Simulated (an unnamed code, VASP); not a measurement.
# CoO in two plane-wave programs

Aim: how closely do two programs agree when they are given the same cell, functional and k mesh? The cell is taken from a series of runs on this material, whose earlier steps may have relaxed, scaled, displaced or heated it; both programs get it as it stands.

Calculated with the unnamed code; plane waves, with VASP 6.6.1 beside it; PBEsol, DFT+U.

## Step 1: Starting point

It takes space group Fm-3m (No. 225, cubic). The conventional cell has a = 4.200 Å, b = 4.200 Å, c = 4.200 Å, α = 90.00°, β = 90.00°, γ = 90.00°. Nearest to Co lie 6 O at 2.10 Å. Nearest to O lie 6 Co at 2.10 Å. Farther neighbours and most contacts between anions are not listed.

## Step 2: unnamed code: zone-centre phonons, PBEsol, DFT+U

The unnamed code runs on its default PAW (the set named soft_2) files.

Second derivatives magnify differences that forces hide, and they need a tight electronic threshold.

The input, input.yaml:

```yaml
crystal:
  lattice:
    - [0.0, 2.0998179733, 2.0998179733]
    - [2.0998179733, 0.0, 2.0998179733]
    - [2.0998179733, 2.0998179733, 0.0]
  atoms:
    - { symbol: Co, position: [0.0, 0.0, 0.0], spin: 2.7 }
    - { symbol: O, position: [0.5, 0.5, 0.5], spin: 0.25 }
kpoints:
  mp_grid: { grid: [16, 16, 16] }
hamiltonian:
  xc: pbesol
  hubbard: { sites: [{ species: Co, l: d, u_eff: 3.32 }] }
scf:
  occupations: { method: fermi_dirac, width: 0.08 }
  convergence: { dr2_threshold: 1.0e-10 }
output:
  eigenvalues: true
  populations: true
magnetization:
  spin_polarized: true
phonons:
  method: dfpt
basis:
  ecutwfc: 340
```

Command:

```sh
> dft run input.yaml --threads 4 --pin off --max-ram 7168MiB --backend cpu --events-out ev --progress --plain --runs-dir out
```

Numbers of over 12 decimals in the logs are rounded to 6 here.

The program printed:

```text
Warning: basis.ecutwfc = 340 eV is below the records' recommended 420 eV, and the density's cutoff is lower with it unless basis.ecutrho_ratio is high enough to keep the records' density cutoff: compare with a run at a higher cutoff
Co: projections on atomic orbitals take those of the free atom [Ne] 3s2 3p6 3d7 4s2, of charge +0.00 (hamiltonian.pseudopotentials.projection_atoms); the dataset's partial waves leave at most 1.4e-6 of an orbital's norm unspanned inside its sphere
O: projections on atomic orbitals take those of the free atom [He] 2s2 2p4, of charge +0.00 (hamiltonian.pseudopotentials.projection_atoms); the dataset's partial waves leave at most 1.9e-8 of an orbital's norm unspanned inside its sphere
Engine: dft, aarch64-unknown-linux-gnu
Pseudopotentials: kind: paw
Pseudopotential: Co, paw, valence charge 17, recommended cutoff 420 eV (normal), Co.paw
Pseudopotential: O, paw, valence charge 6, recommended cutoff 420 eV (normal), O.paw
Functional definition: PBEsol
  exchange = pbesol_x
  correlation = pbesol_c
Crystal: 2 atoms, lattice volume = 18.517 Å³
Basis set: ecut = 340 eV, 259 PW (Γ), exchange–correlation on 36×36×36 points (8 copies of the dense FFT grid, shifted against one another)
Bands: 17, of which v1, the nominal top of the filled ones, is band 12 counted from 1 (11 counted from 0)
Symmetry: 48 space group operations
Space group: Fm-3m (ITA 225), of the structure as read, at distance tolerance 2.6e-5 Å
Magnetic group: BNS 225.116 (UNI 1618), of the structure as read, at distance tolerance 2.6e-5 Å
k-points: 145 of 4096
Non-local potential: Co, projectors of the file, l = 0: 3, l = 1: 2, l = 2: 3, l = 3: 1
Non-local potential: O, projectors of the file, l = 0: 2, l = 1: 2, l = 2: 1
PAW form: soft (Blöchl's): semilocal exchange-correlation on the pseudo side does not see the compensation charge
PAW frozen core: Co, regenerated for the run's functional, and the local potential with it (the file was generated under x = pbe(κ = 0.804, μ = 0.219515), c = pbe(β = 0.066725))
PAW frozen core: O, regenerated for the run's functional, and the local potential with it (the file was generated under x = pbe(κ = 0.804, μ = 0.219515), c = pbe(β = 0.066725))
PAW one-centre angular grid: Co, 590 points (default); XC on 64 Gauss nodes
PAW one-centre angular grid: O, 110 points (default); XC on 64 Gauss nodes
Initial density: superposition of atomic densities (chi_scale 0.1, normalization cell, long waves kept (reshape's long-wave potential 0.00 eV rms))
Starting moments: Σ|m| = 2.95 μB on 2 of 2 sites
Initial wavefunctions: pseudopotential atomic-orbital guess
Functional: x = pbesol(κ = 0.804, μ = 0.123457), c = pbesol(β = 0.046)
SCF 1 converged in 16 iterations: F = -5650.542115 eV  dr2 = 4.01e-12
  greatest PAW one-centre occupation: 1.003 electrons in one spin orbital (limit 2), on the Co atom at site 0 (counted from 0), in its partial waves of l = 1
Symmetry: 12 space group operations
k-points: 417 of 4096
Initial density: read from a saved state, or passed on in memory by an earlier SCF of this step, an earlier step, the calling program or the single point that the run made first
Starting moments: Σ|m| = 2.95 μB on 2 of 2 sites; this step starts from the density that it was given
SCF 2 converged in 8 iterations: F = -5651.188738 eV  dr2 = 2.23e-12
SCF 3 converged in 2 iterations: F = -5651.188738 eV  dr2 = 7.21e-12
Symmetry: 4 space group operations
k-points: 1098 of 4096
Initial wavefunctions: those read from a saved state, or passed on in memory by an earlier step or the calling program
k-points: 1098 of 4096 (irreducible under 2 space group operations, time reversal used)
Stability of the state it starts from, as read at its close in the collinear treatment: not read negative (lowest Ritz value 0.46 of the free energy's curvature over one without interaction, by its minimisation under the symmetry group of the SCF that read it); nothing settles its magnetic order
iter 1 solved again at ethr=5.07e-9 eV; its pass at ethr=3.10e-3 eV (dr2=1.17e-6 eV) is discarded
SCF iter   1: F=—  HF=-5651.188738 eV  |F-HF|=—  |Δ(HF+E_count)|=         —  Δρ=8.05e-8 (↑8.05e-8 ↓4.26e-8)  dr2=5.80e-13  dr2_m=4.06e-13  M=3.000 μB ∫|m|=3.009 μB  β_m=0.30  ethr=5.07e-9  ⟨swp⟩=3.2  Hψ=270502  notcnv=0
eigensolver tolerance schedule: the retry pair's looser diagonalisation over-reported the residual by 2010848.63 of it (diagonalisation noise at an unbounded share of the residual, at the tolerance the schedule requests for it); recorded, not acted on — ethr = c·dr2/N_el stays at c = 1.0e-1
preconditioner: auto → none  [insulator: Δε(μ)=0.906 eV  Ē_g=15.030 eV  σ=0.080 eV  W_gap=0.99  n_scr=8 (ndim 8)  ℏωp=33.4 eV  f_vac=0.000  D(μ)=0.00/eV (n_scr^D=0)  ε∞_Penn≈5.9]
SCF iter   2: F=-5651.188738 eV  HF=-5651.188738 eV  |F-HF|=2.73e-12  |Δ(HF+E_count)|=  8.37e-10  Δρ=1.31e-7 (↑6.01e-8 ↓1.31e-7)  dr2=3.82e-12  dr2_m=6.43e-13  M=3.000 μB ∫|m|=3.009 μB  ethr=1.00e-12  ⟨swp⟩=8.0  Hψ=191972  notcnv=0
SCF 4 converged in 2 iterations: F = -5651.188738 eV  dr2 = 3.82e-12
DFPT response loops at Γ: preconditioner auto → Kerker (q_TF=auto, 2.829 Å⁻¹) (partly filled bands, converged f_vac=0.000); β = 1.00, the filter's whole step (`scf.mixing.beta` (0.30) is not read by the response loops under this deck's `scf.mixing.preconditioner`; to damp them name `kerker` or `kerker_dos`, under which they read `scf.mixing.beta`, and type it under 1.00, their step now; both keys bind the ground state too); Broyden in place of MSR1
SCF converged after 2 iterations
Magnetization: 2.9999 μB (13.0000 up, 10.0000 down)
Absolute magnetization: 3.0080 μB (∫|ρ↑−ρ↓|, with the PAW one-centre terms)
Spin contamination: 0.0034 ħ² per cell (⟨S²⟩ above its minimum at these occupations)
Per-site moments (μB) at R_I (Å): [(2.577640, 0.866175), (0.252356, 0.866175)]
Free energy (F): -5651.188738 eV
Harris-Foulkes:  -5651.188738 eV  (|F-HF|=2.73e-12)
Internal energy: -5651.188697 eV  (E = F + TS)
E sigma→0 (E₀):  -5651.188718 eV
Entropy (-TS):   -0.000041 eV (-0.021 meV/atom)
Fermi energy:    14.752407 eV
--- Per-component energies (eV) ---
  E_band       = -301.962879
  E_kinetic    = 619.518875
  E_local      = -3370.209301  (includes V_loc(G=0)·N_el)
  E_nonlocal   = 520.063192
  E_hartree    = 1383.661907
  E_xc         = -227.036076
  E_vxc        = -293.291349  (∫ρ·V_xc dr)
  E_hubbard    = 0.570737  (on-site DFT+U / exact-exchange correction)
  E_vhub       = -10.983822  (the Hubbard potential's part of the band-sum identity)
  E_paw        = -1642.290062  (= ΣΔE_a)
  E_vpaw       = -534.393131  (= ΣTr[D̂ρ^β])
  E_aug_tail   = 0.008830  (compensation charges beyond the density's cutoff)
  E_ewald      = -2935.700507
  E_core_change = 0.223707  (= ΣΔE_core)
  E_smearing   = -0.000041  (= −TS)
  E_closure    = 0.000000  (closes the sum)
  Σ components = -5651.188738   (vs F -5651.188738, Δ=0.00e0)
--- Band table (eV; the first three rows and the last of 2196) ---
  k-point 0 ↑: bands = [... 8 lower, 9.9575, 9.9575, 11.5501, 11.6102, 11.6102, 15.6957, 31.1387, 32.4588, ... 1 higher]
  k-point 1 ↑: bands = [... 8 lower, 9.8421, 9.9566, 11.4138, 11.7215, 11.7839, 16.0104, 30.2843, 32.3757, ... 1 higher]
  k-point 2 ↑: bands = [... 8 lower, 9.4751, 10.0130, 11.1623, 12.1291, 12.2062, 16.7550, 28.8508, 31.9291, ... 1 higher]
  k-point 1097 ↓: bands = [... 8 lower, 12.6054, 12.6054, 16.4011, 18.2816, 18.2816, 19.9135, 25.2179, 28.5850, ... 1 higher]
Occupation matrices written to <dir>
--- Phonons (Γ-DFPT): 2 representative perturbations + reference, on 1098 of 4096 k-points (Σ response iterations 22) ---
  k mesh reduced under 2 symmetry operations, with k and −k counted as one. Each operation leaves every solved perturbation unchanged. A smaller set is not considered because the run has a Hubbard term
  ASR residual: 1.335e-4 → 0.000e0 eV/Å²; symmetrization residual: 1.115e-6 eV/Å²
  ASR residual per site (eV/Å²): 2.10e-5 1.34e-4
  Γ frequencies (cm⁻¹): 0.00 0.00 0.00 284.46 356.54 356.54
  non-analytic LO–TO correction: not included (Born effective charges unavailable; polar crystals: no LO–TO splitting at Γ)
--- Löwdin populations: 2 sites ---
  site symbol       q [e]    m [muB]
     0     Co     15.8279     2.6690
     1      O      7.0451     0.3261
  spilling = 0.005521 (of n_electrons = 23.000000)
```

Elapsed: 2.5 min, on 4 threads of Arm Neoverse V2, shared host; peak memory 2 GiB.

(Part 1 of 2 ends here.)

[Lines on the potential files, build, host, timing and source positions are cut from VASP's logs without a mark.]

[Logs are printed without paths, hosts, clocks, repeated set-up lines and the standing remarks that a program may print on its own settings, such as how far it seeks lower states.]

[Hosts, paths, dates, database ids (printed as entryN), source tags and the programs' standing remarks are cut or masked in the printed files.]

[VASP runs that did not converge can be left out without a line of their own.]
